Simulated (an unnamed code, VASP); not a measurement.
# CuSe2: VASP beside the unnamed code

One calculation is typed for both programs; each brings its own data sets. How far apart do they land? Of the first pair: The structure shown is the start of the unnamed-code relaxation below; VASP solves that cell, so the two are compared at the walk's first step.

Program: the unnamed code. Level of theory: plane waves, with VASP 6.6.1 beside it; PBE. Results are calculated unless marked as measured.

## (1) Set-up

The cell holds 3 atoms: 2 Se and 1 Cu. Cell: a = 3.677 Å, b = 3.677 Å, c = 28.958 Å, α = 90.0°, β = 90.0°, γ = 120.0°. Vacuum lies along c. The height across the vacuum is the one that the program set for its solve, not the one typed.

Coordinates:

```cif
data_structure
_symmetry_space_group_name_H-M 'P 1'
_symmetry_Int_Tables_number 1
_cell_length_a 3.6766
_cell_length_b 3.6766
_cell_length_c 28.9578
_cell_angle_alpha 90.000
_cell_angle_beta 90.000
_cell_angle_gamma 120.000
_cell_volume 338.99
loop_
_atom_site_label
_atom_site_type_symbol
_atom_site_fract_x
_atom_site_fract_y
_atom_site_fract_z
_atom_site_occupancy
Se1 Se 0.00000 0.00000 0.36916 1
Se2 Se 0.66667 0.33333 0.28010 1
Cu3 Cu 0.33333 0.66667 0.32463 1
```

## (2) the unnamed code: relaxation, PBE

The unnamed code runs on its default PAW (the set named soft_2) files.

The two programs are compared at the cell with which this relaxation starts, whose forces are those of its first step.

Contents of input.yaml:

```yaml
crystal:
  lattice:
    - [3.67660323, 0.0, 0.0]
    - [-1.83830161, 3.1840318, 0.0]
    - [0.0, 0.0, 18.80137637]
  atoms:
    - { symbol: Se, position: [0.0, 0.0, 0.56858312] }
    - { symbol: Se, position: [0.66666667, 0.33333333, 0.43141688] }
    - { symbol: Cu, position: [0.33333333, 0.66666667, 0.5] }
  periodic: [true, true, false]
kpoints:
  mp_grid: { grid: [8, 8, 1] }
scf:
  occupations: { method: fermi_dirac, width: 0.05 }
hamiltonian:
  xc: pbe
  pseudopotentials: { kind: paw }
output:
  forces: true
  stress: true
relax:
  f_tol: 0.02
  max_steps: 50
  cell: {}
```

Command:

```sh
$ dft run input.yaml --threads 4 --pin off --max-ram 8192MiB --backend cpu --events-out ev --progress --plain --runs-dir out
```

Numbers of over 12 decimals in the logs are rounded to 6 here.

What it wrote:

```text
Warning: crystal.periodic: the lattice vector that does not repeat stood 0.000° off the slab's normal, 18.801 Å along it as the deck builds it. The run solves the slab on a vector along the normal, 28.958 Å long, with every atom where it was (on the deck's vector they left 16.22 Å outside them, and the widest stretch free of ions among them is 1.29 Å). A fractional position that the run reports is one of the run's ce [...]
crystal.periodic: the lattice vector that does not repeat stood 0.000° off the slab's normal, 18.801 Å along it as the deck builds it. The run solves the slab on a vector along the normal, 28.958 Å long, with every atom where it was (on the deck's vector they left 16.22 Å outside them, and the widest stretch free of ions among them is 1.29 Å). A fractional position that the run reports is one of the run's cell, which [...]
Engine: dft, x86_64-unknown-linux-gnu
Pseudopotentials: kind: paw
Pseudopotential: Se, paw, valence charge 16, recommended cutoff 420 eV (normal), Se.paw
Pseudopotential: Cu, paw, valence charge 19, recommended cutoff 420 eV (normal), Cu.paw
Functional definition: PBE
  parameter kappa = 0.804
  parameter beta = 0.066725
  exchange = pbe_x(kappa = kappa, mu = beta*pi^2/3)
  correlation = pbe_c(beta = beta)
Crystal: 3 atoms, lattice volume = 338.993 Å³
Basis set: ecut = 420 eV, 6589 PW (Γ), exchange–correlation on 50×50×400 points (8 copies of the dense FFT grid, shifted against one another)
Bands: 31, of which v1, the nominal top of the filled ones, is band 26 counted from 1 (25 counted from 0)
Symmetry: 12 space group operations
Space group: P-3m1 (ITA 164), of the structure as read, at distance tolerance 7.0e-5 Å
k-points: 10 of 64
Non-local potential: Se, projectors of the file, l = 0: 2, l = 1: 2, l = 2: 3, l = 3: 1
Non-local potential: Cu, projectors of the file, l = 0: 3, l = 1: 2, l = 2: 3, l = 3: 1
PAW form: soft (Blöchl's): semilocal exchange-correlation on the pseudo side does not see the compensation charge
PAW one-centre angular grid: Se, 590 points (default); XC on 64 Gauss nodes
PAW one-centre angular grid: Cu, 590 points (default); XC on 64 Gauss nodes
Initial density: superposition of atomic densities (neutral atoms: chi_scale 0, normalization atom), corrected by the library's trained network
Initial wavefunctions: pseudopotential atomic-orbital guess
Functional: x = pbe(κ = 0.804, μ = 0.219515), c = pbe(β = 0.066725)
SCF iter   1: F=—  HF=-17562.751955 eV  |F-HF|=—  |Δ(HF+E_count)|=         —  Δρ=7.92e-4  dr2=1.90e-3  ethr=1.77e-3  ⟨swp⟩=12.6  Hψ=1844  notcnv=0
preconditioner: auto → LDOS  [insulator: Δε(μ)=0.120 eV  Ē_g=9.372 eV  σ=0.050 eV  W_gap=0.54  n_scr=36 (ndim 8)  ℏωp=9.7 eV  f_vac=0.784  D(μ)=4.55/eV (n_scr^D=14)  ε∞_Penn≈2.1  β→1.0]
[...]
SCF iter   8: F=-17562.841053 eV  HF=-17562.841053 eV  |F-HF|=2.36e-8  |Δ(HF+E_count)|=   1.47e-7  Δρ=2.31e-6  dr2=1.86e-8  ethr=5.88e-10  ⟨swp⟩=6.7  Hψ=1350  notcnv=0
SCF 4 converged in 8 iterations: F = -17562.841053 eV  dr2 = 1.86e-8
relax step   4: F+E_penalty+E_count = -17562.84105274 eV  Δ(F+E_penalty+E_count) = -3.922e-2 eV  max|allowed force component| = 7.790e-2 eV/Å  Δτ_max = 0.0708 Å  P = +0.278 N/m  Ω = 292.814 Å³  energy of the carried Pulay correction = +1.702e-3 eV  fix = [c, alpha, beta]  reactions: c +0.000 N/m  (8 SCF iters, dr2 threshold 3.00e-7 eV, accepted)
[...]
relax step   5: F+E_penalty+E_count = -17562.84173189 eV  Δ(F+E_penalty+E_count) = -6.792e-4 eV  max|allowed force component| = 1.761e-2 eV/Å  Δτ_max = 0.0140 Å  P = +0.056 N/m  Ω = 292.326 Å³  energy of the carried Pulay correction = +1.721e-3 eV  fix = [c, alpha, beta]  reactions: c +0.000 N/m  (7 SCF iters, dr2 threshold 3.00e-7 eV, accepted)
[...]
relax step   6: F+E_penalty+E_count = -17562.84184586 eV  Δ(F+E_penalty+E_count) = -1.140e-4 eV  max|allowed force component| = 1.931e-3 eV/Å  Δτ_max = 0.0050 Å  P = -0.004 N/m  Ω = 293.271 Å³  energy of the carried Pulay correction = +1.684e-3 eV  fix = [c, alpha, beta]  reactions: c -0.000 N/m  (8 SCF iters, dr2 threshold 4.90e-9 eV, accepted)
[...]
relax step   7: F+E_penalty+E_count = -17562.83995105 eV  Δ(F+E_penalty+E_count) = +1.895e-3 eV  max|allowed force component| = 1.790e-3 eV/Å  Δτ_max = 0.0000 Å  P = -0.003 N/m  Ω = 293.271 Å³  fix = [c, alpha, beta]  reactions: c -0.000 N/m  stress off target by 2.72e-3 N/m on what of the cell is left free  SCF on the basis re-selected at this cell (its energy is not comparable with the rows above)  (10 SCF iters)
basis re-selected at this cell: Δ(F+E_penalty+E_count) = +1.895e-3 eV, ΔP = +0.001 N/m vs the last step (what re-selecting the basis moved, of the pressure what is left beyond the Pulay correction that the steps carried, after the strain that the cell walked since its last selection, with what the two solves' SCF thresholds leave and, on support functions, any second-order correction that the steps lacked; it is no measure of the basis error at this ecutwfc). The dense FFT grid was sized anew with the basis: this SCF ran on 24×24×200 points, the steps before it on 25×25×200, so part of this shift can come from that change (see relax.cell in the input reference). [rest of the remark cut]
SCF converged after 10 iterations
Free energy (F): -17562.839951 eV
Harris-Foulkes:  -17562.839951 eV  (|F-HF|=7.28e-11)
Internal energy: -17562.812152 eV  (E = F + TS)
E sigma→0 (E₀):  -17562.826052 eV
Entropy (-TS):   -0.027799 eV (-9.266 meV/atom)
Fermi energy:    -5.402237 eV
--- Per-component energies (eV) ---
  E_band       = -1993.632877
  E_kinetic    = 532.446144
  E_local      = -144155.403968  (includes V_loc(G=0)·N_el)
  E_nonlocal   = -803.431077
  E_hartree    = 71375.765308
  E_xc         = -296.238427
  E_vxc        = -309.600077  (∫ρ·V_xc dr)
  E_paw        = -5482.849648  (= ΣΔE_a)
  E_vpaw       = -9.173615  (= ΣTr[D̂ρ^β])
  E_aug_tail   = -0.000869  (compensation charges beyond the density's cutoff)
  E_ewald      = 61266.900385
  E_smearing   = -0.027799  (= −TS)
  E_closure    = 0.000000  (closes the sum)
  Σ components = -17562.839951   (vs F -17562.839951, Δ=0.00e0)
--- Forces (eV/Å), atoms counted from 1 ---
  atom   1  Se     0.00000000     0.00000000    -0.00179029
  atom   2  Se    -0.00000000    -0.00000000     0.00179029
  atom   3  Cu     0.00000000    -0.00000000     0.00000000
  max |Σ_I F_I| component: 4.63e-18 eV/Å
--- 2D stress c σ (N/m, compression-positive) ---
       -0.002715       0.000000      -0.000000
        0.000000      -0.002715      -0.000000
       -0.000000      -0.000000      -0.000000
  P = ½ c Tr σ = -0.0027 N/m
--- Relaxed structure (6 steps of the walk, 6 accepted, 1 SCFs on fresh bases) ---
  F+E_penalty+E_count = -17562.83995105 eV   max|allowed force component| = 1.790e-3 eV/Å   (the final SCF, on the basis selected at the relaxed cell)
  cell:  # Å, volume = 293.2712 Å³
    - [3.419687, -2.6850290811947216e-9, 0]
    - [-1.709844, 2.961536, 0]
    - [0, 0, 28.957828]
  atoms:
    - { symbol: Se, position: [3.796579371390121e-18, 0, 0.375675] }
    - { symbol: Se, position: [0.666667, 0.333333, 0.273592] }
    - { symbol: Cu, position: [0.333333, 0.666667, 0.324634] }
```

It took 11 s on 4 threads of Intel Xeon Platinum 8375C at 2.90GHz (Ice Lake), shared host; peak memory 0.75 GiB.

## (3) VASP: single point, PBE, start cell, pair 1

The same cell, functional, mesh and smearing now go to VASP, with its own data sets.

Lines of VASP's logs that name or quote its potential files are left out.

Contents of INCAR:

```
SYSTEM = CuSe2
PREC = Accurate
ENCUT = 520
EDIFF = 1E-06
NELM = 120
ISMEAR = -1
SIGMA = 0.05
LREAL = .FALSE.
ALGO = Normal
GGA = PE
NBANDS = 17
LASPH = .TRUE.
LORBIT = 11
LWAVE = .FALSE.
LCHARG = .FALSE.
ISIF = 2
LDIPOL = .TRUE.
IDIPOL = 3
DIPOL = 0.5 0.5 0.325
LVHAR = .TRUE.
GGA_COMPAT = .FALSE.
NELMDL = -8
```

Contents of POSCAR:

```
CuSe2
1.0
    3.6766030000      0.0000000000      0.0000000000
   -1.8383020000      3.1840320000      0.0000000000
    0.0000000000      0.0000000000     28.9578280000
Se Cu
2 1
Direct
    0.0000000907      0.0000000000      0.3691625283
    0.6666667573      0.3333333334      0.2801049512
    0.3333334240      0.6666666667      0.3246337398
```

Contents of KPOINTS:

```
Automatic mesh
0
Gamma
8 8 1
0 0 0
```

PAW data sets: Se and Cu (PBE family, release 64).

Command:

```sh
$ mpirun -np 1 vasp_std
```

What it wrote:

```text
[banner, memory and clock lines left out]
running    1 mpi-ranks, on    1 nodes
 distrk:  each k-point on    1 cores,    1 groups
 distr:  one band on    1 cores,    1 groups

 POSCAR found type information on POSCAR SeCu
 POSCAR found :  2 types and       3 ions
 LDA part: xc-table for (Slater+PW92), standard interpolation
 POSCAR, INCAR and KPOINTS ok, starting setup
 FFT: planning ... GRIDC
 FFT: planning ... GRID_SOFT
 FFT: planning ... GRID
 WAVECAR not read
 entering main loop
       N       E                     dE             d eps       ncg     rms          rms(c)
DAV:   1     0.175528047048E+03    0.17553E+03   -0.70040E+03   340   0.950E+02
DAV:   2     0.121892368971E+02   -0.16334E+03   -0.15333E+03   410   0.222E+02
DAV:   3    -0.118079866103E+02   -0.23997E+02   -0.22381E+02   472   0.824E+01
DAV:   4    -0.130760133753E+02   -0.12680E+01   -0.12485E+01   431   0.273E+01
DAV:   5    -0.131193826629E+02   -0.43369E-01   -0.43263E-01   496   0.443E+00
DAV:   6    -0.131204391494E+02   -0.10565E-02   -0.10562E-02   487   0.668E-01
DAV:   7    -0.131204617349E+02   -0.22586E-04   -0.22582E-04   503   0.831E-02
DAV:   8    -0.131204625078E+02   -0.77286E-06   -0.77261E-06   439   0.130E-02    0.175E+01
DAV:   9    -0.190957094822E+02   -0.59752E+01   -0.74178E+01   377   0.291E+02    0.162E+01
DAV:  10    -0.109636565026E+02    0.81321E+01   -0.19518E+01   438   0.132E+02    0.655E+00
DAV:  11    -0.102249114051E+02    0.73875E+00   -0.60150E+00   479   0.708E+01    0.380E+00
DAV:  12    -0.101858943702E+02    0.39017E-01   -0.21487E+00   464   0.410E+01    0.184E+00
DAV:  13    -0.101406480570E+02    0.45246E-01   -0.16721E-01   471   0.123E+01    0.451E-01
DAV:  14    -0.101439936057E+02   -0.33455E-02   -0.18699E-02   549   0.185E+00    0.601E-01
[...]
DAV:  20    -0.101392820085E+02   -0.15826E-04   -0.32051E-06   333   0.239E-02    0.768E-03
DAV:  21    -0.101393148264E+02   -0.32818E-04   -0.16702E-05   385   0.117E-01    0.960E-03
DAV:  22    -0.101393186924E+02   -0.38660E-05   -0.22711E-06   365   0.444E-02    0.452E-03
DAV:  23    -0.101393274616E+02   -0.87692E-05   -0.97541E-07   314   0.146E-02    0.168E-03
DAV:  24    -0.101393289577E+02   -0.14961E-05   -0.24287E-07   381   0.592E-03    0.712E-04
DAV:  25    -0.101393304877E+02   -0.15300E-05   -0.10272E-07   363   0.895E-03    0.122E-03
DAV:  26    -0.101393316315E+02   -0.11438E-05   -0.76430E-08   360   0.700E-03    0.395E-04
DAV:  27    -0.101393320562E+02   -0.42462E-06   -0.22826E-08   355   0.819E-04
   1 F= -.10139332E+02 E0= -.10120163E+02  d E =-.383383E-01
```

(Continued in part 2 of 2.)

[Lines on the potential files, build, host, timing and source positions are cut from VASP's logs without a mark.]

[Logs are printed without paths, hosts, clocks, repeated set-up lines and the standing remarks that a program may print on its own settings, such as how far it seeks lower states.]

[Hosts, paths, dates, database ids (printed as entryN), source tags and the programs' standing remarks are cut or masked in the printed files.]

[VASP runs that did not converge can be left out without a line of their own.]
